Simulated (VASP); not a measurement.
# TaRu (P4/mmm) in VASP: notebook, part 2 of 2

VASP 6.6.1.

### Step 3. Single point, PBEsol

This run uses another cell than the first one, of 14.14 Å³/atom.

INCAR reads:

```
SYSTEM = TaRu
PREC = Accurate ; ENCUT = 500
EDIFF = 1E-6 ; ISMEAR = 0
SIGMA = 0.05 ; LREAL = .FALSE.
LASPH = .TRUE. ; NELM = 120
ALGO = Normal ; ISIF = 2
LWAVE = .FALSE. ; LCHARG = .FALSE.
GGA = PS ; NBANDS = 20
GGA_COMPAT = .FALSE.
```

KPOINTS reads:

```
regular mesh
0
G
  8 8 8
  0 0 0
```

POSCAR reads:

```
TaRu
1.0
    2.9285392334      0.0000000000      0.0000000000
    0.0000000000      2.9285392334      0.0000000000
    0.0000000000      0.0000000000      3.2968633542
Ta Ru
1 1
Direct
    0.5000000000      0.5000000000      0.5000000000
    0.0000000000      0.0000000000      0.0000000000
```

Potentials or basis: VASP PAW PBE potentials, release 64 (Ta_pv, Ru_pv).

Command:

```sh
$ cat potpaw_PBE.64/Ta_pv/POTCAR potpaw_PBE.64/Ru_pv/POTCAR > POTCAR
$ mpirun -np 1 vasp_std > vasp.out
```

OUTCAR:

```text
SYSTEM = TaRu
   PREC = Accurate
   ENCUT = 500
   EDIFF = 1E-6
   ISMEAR = 0
   LREAL = .FALSE.
   LASPH = .TRUE.
   NELM = 120
   ISIF = 2
   GGA = PS

 ion  position               nearest neighbor table
   1  0.500  0.500  0.500-   2 2.65   2 2.65   2 2.65   2 2.65   2 2.65   2 2.65   2 2.65   2 2.65

   2  0.000  0.000  0.000-   1 2.65   1 2.65   1 2.65   1 2.65   1 2.65   1 2.65   1 2.65   1 2.65

  LATTYP: Found a simple tetragonal cell.
 ALAT       =     2.9285392334
 C/A-ratio  =     1.1257705946

  Lattice vectors:

 A1 = (   2.9285392334,   0.0000000000,   0.0000000000)
 A2 = (   0.0000000000,   2.9285392334,   0.0000000000)
 A3 = (   0.0000000000,   0.0000000000,   3.2968633542)

Analysis of symmetry for initial positions (statically):
=====================================================================
 Subroutine PRICEL returns:
 Original cell was already a primitive cell.

 Routine SETGRP: Setting up the symmetry group for a
 simple tetragonal supercell.

 Subroutine GETGRP returns: Found 16 space group operations
 (whereof 16 operations were pure point group operations)
 out of a pool of 16 trial point group operations.

The static configuration has the point symmetry D_4h.

Analysis of symmetry for dynamics (positions and initial velocities):
[... 154 lines left out ...]
  ext. energy  EPLUGINS =         0.00000000
  ---------------------------------------------------
  free energy    TOTEN  =       -23.05405568 eV

  energy without entropy =      -23.05025176  energy(sigma->0) =      -23.05215372

 E-fermi :  10.6879     XC(G=0): -14.0346

 val. band max:       10.6715408878   @ k =   0.3750   0.1250   0.3750
 cond. band min:      10.6902393552   @ k =   0.5000   0.1250   0.5000
 fundamental gap:      0.0186984674
 Fermi energy:        10.6879142010

 k-point     1 :       0.0000    0.0000    0.0000
  band No.  band energies     occupation
      1     -32.4642      2.00000
      2     -32.3324      2.00000
      3     -32.3324      2.00000
      4     -23.8935      2.00000
      5     -23.6964      2.00000
      6     -23.6964      2.00000
[... 541 lines left out ...]
     19      21.0555      0.00000
     20      24.1404      0.00000

 [... further k-points ...]
[... 5 lines left out ...]
  --------------------------------------------------------------------------------------
  -------------------------------------------------------------------------------------
  Total        5.3820514      5.3820514      5.3749321      0.0000000      0.0000000     -0.0000000
  in kB      304.9687803    304.9687803    304.5653738      0.0000000      0.0000000     -0.0000000
  external PRESSURE =     304.8343115 kB  Pullay stress =       0.0000000 kB

 VOLUME and BASIS-vectors are now :
 -----------------------------------------------------------------------------
  energy-cutoff  :      500.00
  volume of cell :       28.28
      direct lattice vectors                 reciprocal lattice vectors
     2.928539233  0.000000000  0.000000000     0.341467169  0.000000000  0.000000000
     0.000000000  2.928539233  0.000000000     0.000000000  0.341467169  0.000000000
     0.000000000  0.000000000  3.296863354     0.000000000  0.000000000  0.303318607

 POSITION                                       TOTAL-FORCE (eV/Angst)
 -----------------------------------------------------------------------------------
      1.46427      1.46427      1.64843         0.000000      0.000000      0.000000
      0.00000      0.00000      0.00000         0.000000      0.000000      0.000000
 -----------------------------------------------------------------------------------
    total drift:                                0.000000      0.000000     -0.000000

  FREE ENERGIE OF THE ION-ELECTRON SYSTEM (eV)
  ---------------------------------------------------
  free  energy   TOTEN  =       -23.0540556825 eV

  energy  without entropy=      -23.0502517618  energy(sigma->0) =      -23.05215372
```

stdout:

```text
POSCAR found type information on POSCAR TaRu
 POSCAR found :  2 types and       2 ions
 scaLAPACK will be used
 -----------------------------------------------------------------------------
|                                                                             |
|                                                                             |
|     You enforced a specific xc type in the INCAR file but a different       |
|     I HOPE YOU KNOW WHAT YOU ARE DOING!                                     |
|                                                                             |
 -----------------------------------------------------------------------------

 LDA part: xc-table for (Slater+PW92), standard interpolation
 POSCAR, INCAR and KPOINTS ok, starting setup
 FFT: planning ... GRIDC
 FFT: planning ... GRID_SOFT
 FFT: planning ... GRID
 WAVECAR not read
 entering main loop
```

It took 21 s on 1 thread of Intel Xeon (Emerald Rapids), shared host; peak memory 0.17 GiB.

Results:

```yaml
Free_energy: -23.0541 eV
Pressure: 30.5 GPa
Band_gap_on_the_k_mesh: zero (an odd number of electrons rules out a gap without spin polarisation)
```

Caveat: the cell stands under pressure; the PAW data sets were made with another functional, which shifts forces and pressure a little; spin-orbit coupling is left out, which moves the levels of the heavy elements.

The gap in the log of VASP goes by the Fermi energy; the results here count the filled bands.